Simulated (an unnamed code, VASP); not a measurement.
## Ti (hcp) in two plane-wave programs

Aim: how closely do two programs agree when they are given the same cell, functional and k mesh? The cell is taken from a series of runs on this material, whose earlier steps may have relaxed, scaled, displaced or heated it; both programs get it as it stands.

Method: plane waves, with VASP 6.6.1 beside it; B3LYP, in the unnamed code.

## 1. The starting structure

The structure is hexagonal, space group P6_3/mmc (No. 194). Conventional cell: a = 2.901 Å, b = 2.901 Å, c = 4.588 Å, α = 90.00°, β = 90.00°, γ = 120.00°. Ti has 12 Ti at 2.84 to 2.90 Å nearest.

## 2. The unnamed code: single point, B3LYP

The unnamed code runs on its default PAW (the set named soft_2) files.

With cell and atoms fixed, the geometry can't cause a difference; cores, projectors, grids and the points listed under the comparison can.

input.yaml reads:

```yaml
crystal:
  lattice:
    - [2.9014082666, 0.0, 0.0]
    - [-1.4507041333, 2.5126932656, 0.0]
    - [0.0, 0.0, 4.5884588985]
  atoms:
    - { symbol: Ti, position: [0.3333333333, 0.6666666667, 0.25] }
    - { symbol: Ti, position: [0.6666666667, 0.3333333333, 0.75] }
basis:
  ecutwfc: 420
  xc_grid: 2
hamiltonian:
  xc: b3lyp
kpoints:
  mp_grid: { grid: [9, 9, 5] }
scf:
  occupations: { method: fermi_dirac, width: 0.05 }
  max_iter: 150
output:
  forces: true
  stress: true
checkpoint:
  write: "../Ti.b3lyp.run"
  compress: false
  write_wavefunctions: false
  write_every: 100000
```

Run with:

```
$ dft run input.yaml --threads 8 --pin off --max-ram 13189MiB --backend cpu --events-out ev --progress --plain --runs-dir out
```

Numbers of over 12 decimals in the logs are rounded to 6 here.

The program printed:

```text
Warning: output.stress: scf.convergence.dr2_threshold = 1e-7 eV (the SCF's general default) is looser than the 2e-10 eV advised for a printed stress (1e-10 eV for each atom of the cell: 2). What an SCF threshold leaves in a stress goes as its square root, and in the free energy as the threshold itself, and one threshold admits the most on a small cell: [figures from the program's tests cut] Set scf.convergence.dr2_threshold to 2e-10 eV or tighter. The threshold is an SCF's pass mark: one that does not reach it within its budget of iterations ends unconverged, or closes short of it on a stop that the run arms, and scf.convergence.dr2_threshold's page says what that costs each kind of run
Warning: output.stress: scf.exx.energy_threshold = 1e-6 eV is looser than the 2e-8 eV advised for a stress under a hybrid functional (1e-8 eV for each atom of the cell: 2). Every SCF of the exchange loop can meet its threshold on dr2 while the loop round them stops early: no threshold on dr2 bounds what that leaves in the stress. Set scf.exx.energy_threshold to 2e-8 eV or tighter. The threshold is the loop's pass mark: a loop that does not reach it within its budget of cycles ends unconverged, and scf.exx.energy_threshold's page has the law
Engine: dft, aarch64-unknown-linux-gnu
Pseudopotentials: kind: paw
Pseudopotential: Ti, paw, valence charge 12, recommended cutoff 420 eV (normal), Ti.paw
Functional definition: B3LYP
  parameter a0 = 0.2
  parameter ax = 0.72
  parameter ac = 0.81
  exchange = (1 - a0 - ax)*slater_x + ax*b88_x + a0*exact_x
  correlation = (1 - ac)*vwn_rpa_c + ac*lyp_c
Crystal: 2 atoms, lattice volume = 33.451 Å³
Basis set: ecut = 420 eV, 627 PW (Γ), exchange–correlation on 40×40×64 points (8 copies of the dense FFT grid, shifted against one another)
Bands: 16, of which v1, the nominal top of the filled ones, is band 12 counted from 1 (11 counted from 0)
Symmetry: 24 space group operations
Space group: P63/mmc (ITA 194), of the structure as read, at distance tolerance 3.2e-5 Å
k-points: 36 of 405
Non-local potential: Ti, projectors of the file, l = 0: 3, l = 1: 2, l = 2: 3, l = 3: 1
PAW form: soft (Blöchl's): semilocal exchange-correlation on the pseudo side does not see the compensation charge
PAW frozen core: Ti, regenerated for the run's functional, and the local potential with it (the file was generated under x = pbe(κ = 0.804, μ = 0.219515), c = pbe(β = 0.066725))
PAW one-centre angular grid: Ti, 590 points (default); XC on 64 Gauss nodes
Initial density: superposition of atomic densities (neutral atoms: chi_scale 0, normalization atom), corrected by the library's trained network
Initial wavefunctions: pseudopotential atomic-orbital guess
Functional: x = 0.1 slater + 0.9 b88, c = 0.19 vwn_rpa + 0.81 lyp, warm-up for x = 0.08 slater + 0.72 b88 + 0.2 exact, c = 0.19 vwn_rpa + 0.81 lyp
SCF iter   1: F=—  HF=-5009.417926 eV  |F-HF|=—  |Δ(HF+E_count)|=         —  Δρ=1.21e-2  dr2=4.68e-2  ethr=1.77e-3  ⟨swp⟩=4.8  Hψ=2217  notcnv=0
preconditioner: auto → none  [metal: Δε(μ)=0.092 eV  Ē_g=2.790 eV  σ=0.050 eV  W_gap=0.41  n_scr=8 (ndim 8)  ℏωp=18.2 eV  f_vac=0.000  D(μ)=1.76/eV (n_scr^D=22)  sad-step TF]
SCF iter   2: F=—  HF=-5009.407115 eV  |F-HF|=—  |Δ(HF+E_count)|=   1.08e-2  Δρ=6.67e-3  dr2=1.53e-2  ethr=1.95e-4  ⟨swp⟩=2.7  Hψ=1201  notcnv=0
iter 3 solved again at ethr=4.38e-6 eV; its pass at ethr=6.38e-5 eV (dr2=1.05e-3 eV) is discarded
SCF iter   3: F=—  HF=-5009.406230 eV  |F-HF|=—  |Δ(HF+E_count)|=   8.85e-4  Δρ=1.81e-3  dr2=1.06e-3  ethr=4.38e-6  ⟨swp⟩=3.5  Hψ=2667  notcnv=0  defer=1
SCF iter   4: F=—  HF=-5009.406022 eV  |F-HF|=—  |Δ(HF+E_count)|=   2.08e-4  Δρ=4.26e-4  dr2=4.23e-5  ethr=4.38e-6  ⟨swp⟩=3.7  Hψ=1288  notcnv=0
SCF iter   5: F=—  HF=-5009.406039 eV  |F-HF|=—  |Δ(HF+E_count)|=   1.69e-5  Δρ=6.47e-5  dr2=7.56e-7  ethr=1.76e-7  ⟨swp⟩=4.7  Hψ=1520  notcnv=0
SCF iter   6: F=—  HF=-5009.406040 eV  |F-HF|=—  |Δ(HF+E_count)|=   4.50e-7  Δρ=1.69e-5  dr2=7.61e-8  ethr=3.15e-9  ⟨swp⟩=4.9  Hψ=1509  notcnv=0
SCF iter   7: F=—  HF=-5009.406040 eV  |F-HF|=—  |Δ(HF+E_count)|=   8.56e-9  Δρ=3.07e-6  dr2=3.22e-9  ethr=3.17e-10  ⟨swp⟩=4.7  Hψ=1587  notcnv=0
SCF iter   8: F=-5009.406040 eV  HF=-5009.406040 eV  |F-HF|=8.37e-11  |Δ(HF+E_count)|=  5.07e-10  Δρ=6.03e-7  dr2=1.18e-10  ethr=1.34e-11  ⟨swp⟩=4.8  Hψ=1329  notcnv=0
SCF 1 converged in 8 iterations: F = -5009.406040 eV  dr2 = 1.18e-10
  greatest PAW one-centre occupation: 0.999 electrons in one spin orbital (limit 2), on the Ti atom at site 1 (counted from 0), in its partial waves of l = 0
Initial density: handed on by an earlier stage of this run
[...]
hybrid outer 2: dexx = +6.278e-7 eV, tail = 4.55e-9 eV, Δε = 5.25e-3 eV (about 2.50e-4 eV left of the loop's levels)
exact exchange: an outer loop of this run ended on a state whose frontier levels can be filled otherwise, and a further loop was made from that state with electrons moved between them. It converged no lower than the two loops' stops tell apart, in 9 SCF iterations, so its state is not used
Frozen-core exchange: fock
iter 1 solved again at ethr=6.58e-7 eV; its pass at ethr=1.00e-1 eV (dr2=1.58e-4 eV) is discarded
[...]
Residual-converged pass: ⟨swp⟩=3.0  Hψ=1245  notcnv=0  max |occ|·‖R‖ = 2.1e-6 eV (tolerance 2.4e-6 eV)  dr2=7.59e-9  dr2_onsite=2.21e-10  max |Δocc| = 6.4e-12
hybrid outer 2: dexx = +4.910e-8 eV, tail = 1.57e-8 eV, Δε = 1.59e-3 eV (about 3.98e-4 eV left of the loop's levels)
Frozen-core exchange: fock
[...]
preconditioner: auto → none  [insulator: Δε(μ)=0.287 eV  Ē_g=4.159 eV  σ=0.050 eV  W_gap=0.75  n_scr=8 (ndim 8)  ℏωp=18.2 eV  f_vac=0.000  D(μ)=0.46/eV (n_scr^D=2)]
[...]
SCF 11 converged in 2 iterations: F = -5009.410539 eV  dr2 = 9.15e-8
hybrid outer 1: dexx = +4.798e-6 eV, tail = 1.85e-7 eV
Frozen-core exchange: fock
[...]
SCF iter   2: F=—  HF=-5009.410539 eV  |F-HF|=—  |Δ(HF+E_count)|=   4.19e-9  Δρ=1.44e-6  dr2=1.35e-8  ethr=2.08e-12  ⟨swp⟩=2.9  Hψ=2394  notcnv=0
SCF iter   3: F=-5009.410539 eV  HF=-5009.410539 eV  |F-HF|=1.92e-10  |Δ(HF+E_count)|=   4.87e-8  Δρ=1.39e-6  dr2=2.48e-9  ethr=2.08e-12  ⟨swp⟩=4.6  Hψ=1323  notcnv=0  defer=3
SCF 12 converged in 3 iterations: F = -5009.410539 eV  dr2 = 2.48e-9
  Residual-converged pass: ⟨swp⟩=2.0  Hψ=962  notcnv=0  max |occ|·‖R‖ = 2.2e-6 eV (tolerance 2.4e-6 eV)  dr2=2.48e-9  dr2_onsite=4.54e-11  max |Δocc| = 2.9e-13
hybrid outer 2: dexx = +6.780e-8 eV, tail = 5.06e-9 eV, Δε = 5.12e-3 eV (about 8.16e-4 eV left of the loop's levels)
exact exchange: an outer loop of this run ended on a state whose frontier levels can be filled otherwise, and a further loop was made from that state with electrons moved between them. It converged no lower than the two loops' stops tell apart, in 5 SCF iterations, so its state is not used
Frozen-core exchange: fock
iter 1 solved again at ethr=8.12e-8 eV; its pass at ethr=1.00e-1 eV (dr2=1.95e-5 eV) is discarded
SCF iter   1: F=—  HF=-5009.410477 eV  |F-HF|=—  |Δ(HF+E_count)|=         —  Δρ=2.70e-4  dr2=2.62e-5  ethr=8.12e-8  ⟨swp⟩=3.9  Hψ=1887  notcnv=0
preconditioner: auto → none  [insulator: Δε(μ)=0.218 eV  Ē_g=4.160 eV  σ=0.050 eV  W_gap=0.77  n_scr=8 (ndim 8)  ℏωp=18.2 eV  f_vac=0.000  D(μ)=0.36/eV (n_scr^D=2)]
SCF iter   2: F=—  HF=-5009.410478 eV  |F-HF|=—  |Δ(HF+E_count)|=   8.38e-7  Δρ=1.07e-4  dr2=3.20e-6  ethr=8.12e-8  ⟨swp⟩=3.3  Hψ=1146  notcnv=0
iter 3 solved again at ethr=3.25e-10 eV; its pass at ethr=1.17e-8 eV (dr2=7.79e-8 eV) is discarded
SCF iter   3: F=—  HF=-5009.410479 eV  |F-HF|=—  |Δ(HF+E_count)|=   1.40e-6  Δρ=2.72e-5  dr2=1.53e-7  ethr=3.25e-10  ⟨swp⟩=4.2  Hψ=2845  notcnv=0
SCF iter   4: F=-5009.410480 eV  HF=-5009.410480 eV  |F-HF|=1.76e-8  |Δ(HF+E_count)|=   1.71e-7  Δρ=1.11e-5  dr2=3.12e-8  ethr=3.25e-10  ⟨swp⟩=4.7  Hψ=1634  notcnv=0
SCF 13 converged in 4 iterations: F = -5009.410480 eV  dr2 = 3.12e-8
hybrid outer 1: dexx = +1.703e-5 eV, tail = 7.78e-8 eV
Frozen-core exchange: fock
SCF iter   1: F=—  HF=-5009.410480 eV  |F-HF|=—  |Δ(HF+E_count)|=         —  Δρ=1.28e-5  dr2=3.53e-8  ethr=1.62e-9  ⟨swp⟩=5.5  Hψ=1448  notcnv=0
preconditioner: auto → none  [insulator: Δε(μ)=0.188 eV  Ē_g=4.159 eV  σ=0.050 eV  W_gap=0.73  n_scr=8 (ndim 8)  ℏωp=18.2 eV  f_vac=0.000  D(μ)=0.37/eV (n_scr^D=2)]
SCF iter   2: F=-5009.410480 eV  HF=-5009.410480 eV  |F-HF|=2.59e-9  |Δ(HF+E_count)|=   1.47e-9  Δρ=4.84e-6  dr2=5.25e-9  ethr=1.27e-10  ⟨swp⟩=3.7  Hψ=1198  notcnv=0  defer=4
SCF 14 converged in 2 iterations: F = -5009.410480 eV  dr2 = 5.25e-9
  Residual-converged pass: ⟨swp⟩=3.0  Hψ=1298  notcnv=0  max |occ|·‖R‖ = 2.4e-6 eV (tolerance 2.4e-6 eV)  dr2=5.32e-9  dr2_onsite=7.05e-10  max |Δocc| = 7.7e-11
hybrid outer 2: dexx = +2.098e-8 eV, tail = 1.19e-8 eV, Δε = 1.69e-3 eV (about 6.42e-4 eV left of the loop's levels)
exact exchange: an outer loop of this run ended on a state whose frontier levels can be filled otherwise, and a further loop was made from that state with electrons moved between them. It converged no lower than the two loops' stops tell apart, in 6 SCF iterations, so its state is not used
hybrid SCF converged: 2 outer / 9 inner (+0 warm-up), last move |dexx| = 4.91e-8 eV, tail = 1.57e-8 eV
Stability not checked: this state was not tested for a lower state beside it, because the functional holds exact exchange (a hybrid, or Hartree-Fock), whose exchange loop this test does not read (fock_operator; see scf.lower_state_search)
Free energy (F): -5009.410539 eV
Frozen-core exchange: fock
Harris-Foulkes:  -5009.410539 eV  (|F-HF|=8.28e-10)
Internal energy: -5009.406844 eV  (E = F + TS)
E sigma→0 (E₀):  -5009.408692 eV
Entropy (-TS):   -0.003695 eV (-1.847 meV/atom)
Fermi energy:    14.395087 eV
--- Per-component energies (eV) ---
  E_band       = -350.467443
  E_kinetic    = 546.590498
  E_local      = -1574.838475  (includes V_loc(G=0)·N_el)
  E_nonlocal   = 12.869516
  E_hartree    = 647.746379
  E_xc         = -159.354012
  E_vxc        = -198.692902  (∫ρ·V_xc dr)
  E_exx        = -70.629092  (= α·E_x^exact, valence–valence)
  E_paw        = -2070.203209  (= ΣΔE_a)
  E_vpaw       = -290.629620  (= ΣTr[D̂ρ^β])
  E_aug_tail   = 0.000208  (compensation charges beyond the density's cutoff)
  E_ewald      = -2341.396798
  E_core_change = -0.191859  (= ΣΔE_core)
  E_smearing   = -0.003695  (= −TS)
  E_closure    = -0.000001  (closes the sum)
  Σ components = -5009.410539   (vs F -5009.410539, Δ=9.09e-13)
--- Forces (eV/Å), atoms counted from 1 ---
  atom   1  Ti     0.00000000     0.00000000     0.00000000
  atom   2  Ti    -0.00000000    -0.00000000     0.00000000
  max |Σ_I F_I| component: 3.70e-17 eV/Å
--- Stress (GPa, compression-positive) ---
        5.253865      -0.000000       0.000000
        0.000000       5.253865       0.000000
        0.000000       0.000000       5.138151
  P = ⅓ Tr σ = 5.2153 GPa (52.153 kbar)
--- Band table (eV; the first three rows and the last of 36) ---
  k-point 0: bands = [... 8 lower, 6.8039, 10.6983, 15.0806, 15.6299, 15.6299, 15.8575, 16.3047]
  k-point 1: bands = [... 8 lower, 7.1909, 10.5100, 14.5311, 15.5153, 15.5153, 15.6128, 16.0810]
  k-point 2: bands = [... 8 lower, 8.2484, 9.6198, 14.0513, 14.9361, 15.4796, 15.4796, 15.6945]
  k-point 35: bands = [... 8 lower, 12.3870, 12.5300, 12.7191, 12.7191, 13.7608, 13.7608, 16.5485]
  guard bands above this table: 1 of the run's 16 bands, where the rule asks 2: the bands that hold charge and the lowest empty level above them stay in the table. The solve was not asked for them (output.publish_guard_bands: true or output.eigenvalues: true publishes all)
```

Elapsed: 54 s, on 8 threads of Arm Neoverse V1, shared host; peak memory 1.5 GiB.

The run ends at a pressure of 5.22 GPa.

[end of part 1 of 2]

[Lines on the potential files, build, host, timing and source positions are cut from VASP's logs without a mark.]

[Logs are printed without paths, hosts, clocks, repeated set-up lines and the standing remarks that a program may print on its own settings, such as how far it seeks lower states.]

[Hosts, paths, dates, database ids (printed as entryN), source tags and the programs' standing remarks are cut or masked in the printed files.]

[VASP runs that did not converge can be left out without a line of their own.]
